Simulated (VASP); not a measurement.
# ZnO (zincite): formation energy of a vacancy on the O site, part 2 of 3

Aim: the formation energy and local structure of a vacancy on the O site in ZnO (zincite). The start is a cell from a database of measured crystal structures.

VASP 6.6.1, plane waves and PAW; the level of theory is named at each step.

So far. Step 6 (Reference Zn): The run ended after 18 ionic steps, 0.046 eV below its first step, once forces and stress met EDIFFG = -0.02. Step 6 (Reference Zn): Energy at zero smearing: -3.17203 eV.

**7. Relaxing the defect, charge 0**

This step: PBEsol; plane waves and PAW (Zn, O) (VASP 6.6.1).

System of this step: Zn36O35 (zincite). The cell holds 71 atoms: 36 Zn and 35 O. Its edges and angles: a = 9.720 Å, b = 9.720 Å, c = 10.441 Å, α = 90.0°, β = 90.0°, γ = 120.0°. It derives from ZnO (zincite). Nearest the centre at fractional (0.111, 0.222, 0.440): Zn19 at 1.97 Å, Zn1 at 1.98 Å, Zn3 at 1.99 Å, Zn13 at 2.00 Å, O54 at 3.18 Å, O67 at 3.20 Å, O42 at 3.20 Å, O44 at 3.20 Å.

Atoms within 3.3 Å of the defect's centre start slightly displaced, with symmetry off, so that a distortion can develop. The atoms relax at the host's fixed cell.

INCAR reads:

```
SYSTEM = Zn36O35
PREC = Normal
ENCUT = 400
EDIFF = 1E-05
NELM = 120
ISMEAR = 0
SIGMA = 0.05
LREAL = Auto
ALGO = Fast
GGA = PS
NBANDS = 376
LORBIT = 11
LWAVE = True
LCHARG = .TRUE.
NCORE = 8
IBRION = 2
NSW = 50
ISIF = 2
EDIFFG = -0.03
POTIM = 0.4
MAXMIX = 40
ISYM = 0
```

POSCAR reads:

```
Zn36O35
1.0
    9.7202283798      0.0000000000      0.0000000000
   -4.8601141899      8.4179647074      0.0000000000
    0.0000000000      0.0000000000     10.4408681818
Zn O
36 35
Direct
    0.2223748700      0.1106403100      0.5016231300
    0.2222222200      0.1111111100      0.9997829900
    0.2279344300      0.4478196600      0.4977609300
    0.2222222200      0.4444444400      0.9997829900
    0.2222222200      0.7777777800      0.4997829900
    0.2222222200      0.7777777800      0.9997829900
    0.5555555600      0.1111111100      0.4997829900
    0.5555555600      0.1111111100      0.9997829900
    0.5555555600      0.4444444400      0.4997829900
    0.5555555600      0.4444444400      0.9997829900
    0.5555555600      0.7777777800      0.4997829900
    0.5555555600      0.7777777800      0.9997829900
    0.8866399900      0.1106491900      0.5020356000
    0.8888888900      0.1111111100      0.9997829900
    0.8888888900      0.4444444400      0.4997829900
    0.8888888900      0.4444444400      0.9997829900
    0.8888888900      0.7777777800      0.4997829900
    0.8888888900      0.7777777800      0.9997829900
    0.1078388500      0.2236303600      0.2510181300
    0.1111493600      0.2180022500      0.7478817000
    0.1111111100      0.5555555600      0.2497829900
    0.1111111100      0.5555555600      0.7497829900
    0.1111111100      0.8888888900      0.2497829900
    0.1111111100      0.8888888900      0.7497829900
    0.4444444400      0.2222222200      0.2497829900
    0.4444444400      0.2222222200      0.7497829900
    0.4444444400      0.5555555600      0.2497829900
    0.4444444400      0.5555555600      0.7497829900
    0.4444444400      0.8888888900      0.2497829900
    0.4444444400      0.8888888900      0.7497829900
    0.7777777800      0.2222222200      0.2497829900
    0.7777777800      0.2222222200      0.7497829900
    0.7777777800      0.5555555600      0.2497829900
    0.7777777800      0.5555555600      0.7497829900
    0.7777777800      0.8888888900      0.2497829900
    0.7777777800      0.8888888900      0.7497829900
    0.1111111100      0.2222222200      0.9397220100
    0.1113134900      0.5552857700      0.4403027500
    0.1111111100      0.5555555600      0.9397220100
    0.1148555400      0.8918957900      0.4430690400
    0.1111111100      0.8888888900      0.9397220100
    0.4398002900      0.2217409500      0.4375109500
    0.4444444400      0.2222222200      0.9397220100
    0.4394075800      0.5518385000      0.4404932600
    0.4444444400      0.5555555600      0.9397220100
    0.4444444400      0.8888888900      0.4397220100
    0.4444444400      0.8888888900      0.9397220100
    0.7797471700      0.2235452100      0.4408218000
    0.7777777800      0.2222222200      0.9397220100
    0.7777777800      0.5555555600      0.4397220100
    0.7777777800      0.5555555600      0.9397220100
    0.7761812700      0.8888477900      0.4354540500
    0.7777777800      0.8888888900      0.9397220100
    0.2157346500      0.1129395300      0.1888669600
    0.2201656300      0.1102695000      0.6949413400
    0.2222228700      0.4447531400      0.1854491700
    0.2289413600      0.4477141900      0.6927876600
    0.2222222200      0.7777777800      0.1897220100
    0.2222222200      0.7777777800      0.6897220100
    0.5555555600      0.1111111100      0.1897220100
    0.5555555600      0.1111111100      0.6897220100
    0.5555555600      0.4444444400      0.1897220100
    0.5555555600      0.4444444400      0.6897220100
    0.5555555600      0.7777777800      0.1897220100
    0.5555555600      0.7777777800      0.6897220100
    0.8916749800      0.1065400000      0.1880392300
    0.8884751200      0.1132007000      0.6878154600
    0.8888888900      0.4444444400      0.1897220100
    0.8888888900      0.4444444400      0.6897220100
    0.8888888900      0.7777777800      0.1897220100
    0.8888888900      0.7777777800      0.6897220100
```

KPOINTS reads:

```
Automatic mesh
0
Gamma
2 2 1
0 0 0
```

The projector-augmented-wave data sets are Zn and O (PBE family, release 64).

Run with:

```bash
> mpirun -np 8 vasp_std
```

Elapsed: 20 min, on 8 MPI ranks of AMD EPYC 7R43, shared host; peak memory 1.5 GiB.

Step by step:

| step | energy less that of the first step (eV) | largest force (eV/Å) |
| --- | --- | --- |
| 1 | 0.0000 | 1.2828 |
| 2 | -0.2531 | 0.5377 |
| 3 | -0.2838 | 0.4992 |
| 4 | -0.3394 | 0.4267 |
| 5 | -0.4001 | 0.3344 |
| 6 | -0.4386 | 0.2948 |
| 7 | -0.4931 | 0.2105 |
| 8 | -0.5125 | 0.1283 |
| 9 | -0.5227 | 0.0992 |
| 10 | -0.5282 | 0.0928 |
| 11 | -0.5306 | 0.0945 |
| 12 | -0.5307 | 0.0970 |
| 13 | -0.5345 | 0.0894 |
| 14 | -0.5364 | 0.0670 |
| 15 | -0.5394 | 0.0331 |
| 16 | -0.5400 | 0.0378 |
| 17 | -0.5403 | 0.0202 |

The atoms that moved most (Å):

| atom | dx | dy | dz | length |
| --- | --- | --- | --- | --- |
| Zn19 | 0.035 | -0.010 | 0.241 | 0.244 |
| Zn13 | 0.172 | 0.093 | -0.098 | 0.219 |
| Zn3 | -0.040 | -0.205 | -0.053 | 0.215 |
| Zn1 | -0.158 | 0.092 | -0.092 | 0.205 |
| O57 | -0.049 | -0.057 | -0.101 | 0.126 |
| O55 | -0.009 | 0.022 | -0.121 | 0.124 |
| O56 | 0.000 | -0.052 | 0.099 | 0.111 |
| O66 | -0.008 | 0.063 | 0.071 | 0.096 |

This step gave:

* electronic cycles: 156
* electrons: 642
* free energy (TOTEN): -340.8728 eV
* Fermi energy: 1.322 eV

Valence density in the ac plane at fractional y = 0.222, through the centre, with atoms of Zn and O within 0.45 Å of it. It is the smooth field of the valence electrons, not physical close to the nuclei.

Values in e/Å³, 13 rows by 16 columns, each cell a mean:
```
 1  4  4  1  0  0  3  5  1  0  0  1  5  3  0  0
 0  1  1  0  0  0  1  2  0  0  0  0  2  1  0  0
 0  5  5  0  0  0  3  6  1  0  0  1  6  3  0  0
 1  6  6  1  0  0  4  8  2  0  0  1  9  4  0  0
 0  0  0  0  0  0  0  0  0  0  0  0  0  0  0  0
 0  0  0  0  0  0  0  0  0  0  0  0  0  0  0  0
 0  0  0  0  0  0  2  3  1  0  0  1  3  2  0  1
 0  0  0  0  0  0  2  4  1  0  0  1  4  2  0  0
 0  3  3  0  0  0  1  2  0  0  0  0  2  1  0  0
 1  8  8  1  0  0  5 11  2  0  0  2 12  5  0  0
 0  0  0  0  0  0  1  2  1  0  0  0  2  1  0  0
 0  0  0  0  0  0  0  0  0  0  0  0  0  0  0  0
 0  1  1  0  0  0  0  1  0  0  0  0  1  0  0  0
```
Columns run along a (9.7 Å), rows up along c (10.4 Å). Atoms in or near the plane, at fractional coordinates: Zn at (0.11, 0.27), Zn at (0.11, 0.75), Zn at (0.44, 0.25), Zn at (0.44, 0.75), Zn at (0.78, 0.25), Zn at (0.78, 0.75), O at (0.11, 0.94), O at (0.44, 0.44), O at (0.44, 0.94), O at (0.78, 0.44), O at (0.78, 0.94).

The run ended after 17 ionic steps, 0.540 eV below its first step, once the forces on the free atoms met EDIFFG = -0.03.

The 4 first neighbours (Zn) lie 1.98 Å from the site in the perfect crystal and 1.77 Å on average after the relaxation (-10.5 %).

**8. The defect cell, charge 1, spin collinear**

This step: PBEsol, spin-polarised, with small moments to start from; plane waves and PAW (Zn, O) (VASP 6.6.1).

This cell carries charge +1, set by NELECT and balanced by a uniform background.

INCAR: that of step 7 with these lines changed.

```diff
@@ -10,6 +10,9 @@
 GGA = PS
+NELECT = 641
 NBANDS = 376
+ISPIN = 2
+MAGMOM = 0.6 0 0.6 0 0 0 0 0 0 0 0 0 0.6 0 0 0 0 0 0.6 0 0 0 0 0 0 0 0 0 0 0 0 0 0 0 0 0 0 0 0 0 0 0 0 0 0 0 0 0 0 0 0 0 0 0 0 0 0 0 0 0 0 0 0 0 0 0 0 0 0 0 0
 LORBIT = 11
 LWAVE = True
-LCHARG = .TRUE.
+LCHARG = .FALSE.
 NCORE = 8
```

POSCAR: that of step 7 with these lines changed.

```diff
@@ -8,5 +8,5 @@
 Direct
-    0.2223748700      0.1106403100      0.5016231300
+    0.2247528600      0.1140392000      0.5007324400
     0.2222222200      0.1111111100      0.9997829900
-    0.2279344300      0.4478196600      0.4977609300
+    0.2216004900      0.4465154400      0.5008305200
     0.2222222200      0.4444444400      0.9997829900
@@ -20,3 +20,3 @@
     0.5555555600      0.7777777800      0.9997829900
-    0.8866399900      0.1106491900      0.5020356000
+    0.8843657800      0.1052376900      0.5002641700
     0.8888888900      0.1111111100      0.9997829900
@@ -26,4 +26,4 @@
     0.8888888900      0.7777777800      0.9997829900
-    0.1078388500      0.2236303600      0.2510181300
-    0.1111493600      0.2180022500      0.7478817000
+    0.1119146800      0.2184025800      0.2524105500
+    0.1088240400      0.2177719200      0.7488810500
     0.1111111100      0.5555555600      0.2497829900
@@ -45,9 +45,9 @@
     0.1111111100      0.2222222200      0.9397220100
-    0.1113134900      0.5552857700      0.4403027500
+    0.1112152600      0.5548734000      0.4421704900
     0.1111111100      0.5555555600      0.9397220100
-    0.1148555400      0.8918957900      0.4430690400
+    0.1107181100      0.8852043900      0.4416353300
     0.1111111100      0.8888888900      0.9397220100
-    0.4398002900      0.2217409500      0.4375109500
+    0.4508884500      0.2313024400      0.4368460300
     0.4444444400      0.2222222200      0.9397220100
-    0.4394075800      0.5518385000      0.4404932600
+    0.4422623600      0.5543149300      0.4412506300
     0.4444444400      0.5555555600      0.9397220100
@@ -55,3 +55,3 @@
     0.4444444400      0.8888888900      0.9397220100
-    0.7797471700      0.2235452100      0.4408218000
+    0.7821797000      0.2220326800      0.4395671300
     0.7777777800      0.2222222200      0.9397220100
@@ -59,8 +59,8 @@
     0.7777777800      0.5555555600      0.9397220100
-    0.7761812700      0.8888477900      0.4354540500
+    0.7743026800      0.8874970600      0.4443977700
     0.7777777800      0.8888888900      0.9397220100
-    0.2157346500      0.1129395300      0.1888669600
-    0.2201656300      0.1102695000      0.6949413400
-    0.2222228700      0.4447531400      0.1854491700
-    0.2289413600      0.4477141900      0.6927876600
+    0.2238203300      0.1143169900      0.1890420000
+    0.2206923400      0.1119361700      0.6917337800
+    0.2277852600      0.4514739600      0.1903230200
+    0.2201693600      0.4439954800      0.6895137000
     0.2222222200      0.7777777800      0.1897220100
@@ -73,4 +73,4 @@
     0.5555555600      0.7777777800      0.6897220100
-    0.8916749800      0.1065400000      0.1880392300
-    0.8884751200      0.1132007000      0.6878154600
+    0.8858740900      0.1150656500      0.1902050400
+    0.8886835100      0.1073152100      0.6949756900
     0.8888888900      0.4444444400      0.1897220100
```

KPOINTS is that of step 7.

Run with:

```bash
> mpirun -np 8 vasp_std
```

Elapsed: 24 min, on 8 MPI ranks; peak memory 1.9 GiB.

Step by step:

| step | energy less that of the first step (eV) | largest force (eV/Å) |
| --- | --- | --- |
| 1 | 0.0000 | 1.2613 |
| 2 | -0.3862 | 0.5640 |
| 3 | -0.4241 | 0.4080 |
| 4 | -0.4616 | 0.2792 |
| 5 | -0.4728 | 0.2186 |
| 6 | -0.4908 | 0.1703 |
| 7 | -0.5021 | 0.1746 |
| 8 | -0.5163 | 0.1216 |
| 9 | -0.5211 | 0.1309 |
| 10 | -0.5309 | 0.0806 |
| 11 | -0.5331 | 0.0857 |
| 12 | -0.5376 | 0.0470 |
| 13 | -0.5378 | 0.0490 |
| 14 | -0.5397 | 0.0281 |

The atoms that moved most (Å):

| atom | dx | dy | dz | length |
| --- | --- | --- | --- | --- |
| Zn19 | -0.025 | 0.035 | -0.193 | 0.198 |
| Zn1 | 0.145 | -0.112 | 0.052 | 0.191 |
| Zn3 | 0.016 | 0.158 | 0.049 | 0.166 |
| Zn13 | -0.143 | -0.039 | 0.059 | 0.159 |
| O52 | 0.040 | 0.012 | -0.062 | 0.075 |
| O42 | -0.023 | -0.063 | 0.017 | 0.069 |
| O66 | 0.050 | -0.033 | 0.031 | 0.068 |
| O56 | -0.021 | -0.057 | 0.030 | 0.067 |

Numbers from this step:

```yaml
electronic_cycles: 114
electrons: 641
free_energy_toten: -342.4222 eV
energy_at_zero_smearing: -342.4174 eV
fermi_energy: 2.126 eV
moment_of_the_cell_from_the_last_line_of_the_log: 0.5 μB
```

Spin moment in the PAW sphere by element, in μB:

| element | atoms | mean | spread (r.m.s.) | least | largest |
| --- | --- | --- | --- | --- | --- |
| Zn | 36 | 0.0029 | 0.0065 | -0.0010 | 0.0220 |
| O | 35 | 0.0047 | 0.0044 | 0.0000 | 0.0120 |

The atoms nearest the centre:

| atom | distance (Å) | spin moment in the PAW sphere (μB) |
| --- | --- | --- |
| Zn19 | 2.15 | 0.0200 |
| Zn3 | 2.16 | 0.0220 |
| Zn1 | 2.16 | 0.0210 |
| Zn13 | 2.17 | 0.0210 |
| O66 | 3.18 | 0.0090 |
| O54 | 3.18 | 0.0100 |
| O56 | 3.18 | 0.0100 |
| O57 | 3.20 | 0.0090 |
| O55 | 3.20 | 0.0090 |
| O67 | 3.20 | 0.0090 |
| O40 | 3.23 | 0.0120 |
| O44 | 3.23 | 0.0120 |
| O52 | 3.23 | 0.0120 |
| O38 | 3.23 | 0.0120 |

The run ended after 14 ionic steps, 0.540 eV below its first step, once the forces on the free atoms met EDIFFG = -0.03.

The 4 first neighbours (Zn) lie 1.98 Å from the site in the perfect crystal and 2.16 Å on average after the relaxation (+9.3 %).

Levels at the Fermi energy are partly filled: the carrier is shared among close levels or spread over a band.

**9. Relaxing the defect, charge 2**

This step: PBEsol; plane waves and PAW (Zn, O) (VASP 6.6.1).

This cell carries charge +2, set by NELECT and balanced by a uniform background.

INCAR reads:

```
SYSTEM = Zn36O35
PREC = Normal
ENCUT = 400
EDIFF = 1E-05
NELM = 120
ISMEAR = 0
SIGMA = 0.05
LREAL = Auto
ALGO = Fast
GGA = PS
NELECT = 640
NBANDS = 376
LORBIT = 11
LWAVE = True
LCHARG = .FALSE.
NCORE = 8
IBRION = 2
NSW = 50
ISIF = 2
EDIFFG = -0.03
POTIM = 0.4
MAXMIX = 40
ISYM = 0
```

POSCAR: that of step 8 with these lines changed.

```diff
@@ -8,5 +8,5 @@
 Direct
-    0.2247528600      0.1140392000      0.5007324400
+    0.2218742200      0.1092481400      0.4985961200
     0.2222222200      0.1111111100      0.9997829900
-    0.2216004900      0.4465154400      0.5008305200
+    0.2225967000      0.4472021400      0.5005910000
     0.2222222200      0.4444444400      0.9997829900
@@ -20,3 +20,3 @@
     0.5555555600      0.7777777800      0.9997829900
-    0.8843657800      0.1052376900      0.5002641700
+    0.8899124600      0.1142061400      0.4965369500
     0.8888888900      0.1111111100      0.9997829900
@@ -26,4 +26,4 @@
     0.8888888900      0.7777777800      0.9997829900
-    0.1119146800      0.2184025800      0.2524105500
-    0.1088240400      0.2177719200      0.7488810500
+    0.1131638300      0.2257849600      0.2566068100
+    0.1114569500      0.2212229900      0.7475675000
     0.1111111100      0.5555555600      0.2497829900
@@ -45,9 +45,9 @@
     0.1111111100      0.2222222200      0.9397220100
-    0.1112152600      0.5548734000      0.4421704900
+    0.1087942000      0.5568175400      0.4340661700
     0.1111111100      0.5555555600      0.9397220100
-    0.1107181100      0.8852043900      0.4416353300
+    0.1176550800      0.8916164700      0.4398536300
     0.1111111100      0.8888888900      0.9397220100
-    0.4508884500      0.2313024400      0.4368460300
+    0.4481034500      0.2250664100      0.4378033300
     0.4444444400      0.2222222200      0.9397220100
-    0.4422623600      0.5543149300      0.4412506300
+    0.4424539800      0.5552262300      0.4417073400
     0.4444444400      0.5555555600      0.9397220100
@@ -55,3 +55,3 @@
     0.4444444400      0.8888888900      0.9397220100
-    0.7821797000      0.2220326800      0.4395671300
+    0.7777159300      0.2208535300      0.4407371300
     0.7777777800      0.2222222200      0.9397220100
@@ -59,8 +59,8 @@
     0.7777777800      0.5555555600      0.9397220100
-    0.7743026800      0.8874970600      0.4443977700
+    0.7763189000      0.8889765500      0.4388109500
     0.7777777800      0.8888888900      0.9397220100
-    0.2238203300      0.1143169900      0.1890420000
-    0.2206923400      0.1119361700      0.6917337800
-    0.2277852600      0.4514739600      0.1903230200
-    0.2201693600      0.4439954800      0.6895137000
+    0.2195227200      0.1062521100      0.1874100000
+    0.2178371600      0.1035493300      0.6918829800
+    0.2210347900      0.4435487900      0.1924470100
+    0.2246774300      0.4452320500      0.6868448600
     0.2222222200      0.7777777800      0.1897220100
@@ -73,4 +73,4 @@
     0.5555555600      0.7777777800      0.6897220100
-    0.8858740900      0.1150656500      0.1902050400
-    0.8886835100      0.1073152100      0.6949756900
+    0.8952989100      0.1118412200      0.1865019400
+    0.8900037500      0.1044163300      0.6911678800
     0.8888888900      0.4444444400      0.1897220100
```

KPOINTS is that of step 8.

Run with:

```bash
> mpirun -np 8 vasp_std
```

Wall time 25 min (8 MPI ranks); peak memory 1.4 GiB.

(Part 2 of 3 ends here.)

[Lines on the potential files, build, host, timing and source positions are cut from VASP's logs without a mark.]

[Logs are printed without paths, hosts, clocks, repeated set-up lines and the standing remarks that a program may print on its own settings, such as how far it seeks lower states.]

[Hosts, paths, dates, database ids (printed as entryN), source tags and the programs' standing remarks are cut or masked in the printed files.]

[In band tables of VASP the shares of atoms and orbitals are scaled to a sum of 1 inside the atoms' spheres.]

[Runs that stopped without an error message from VASP are left out.]
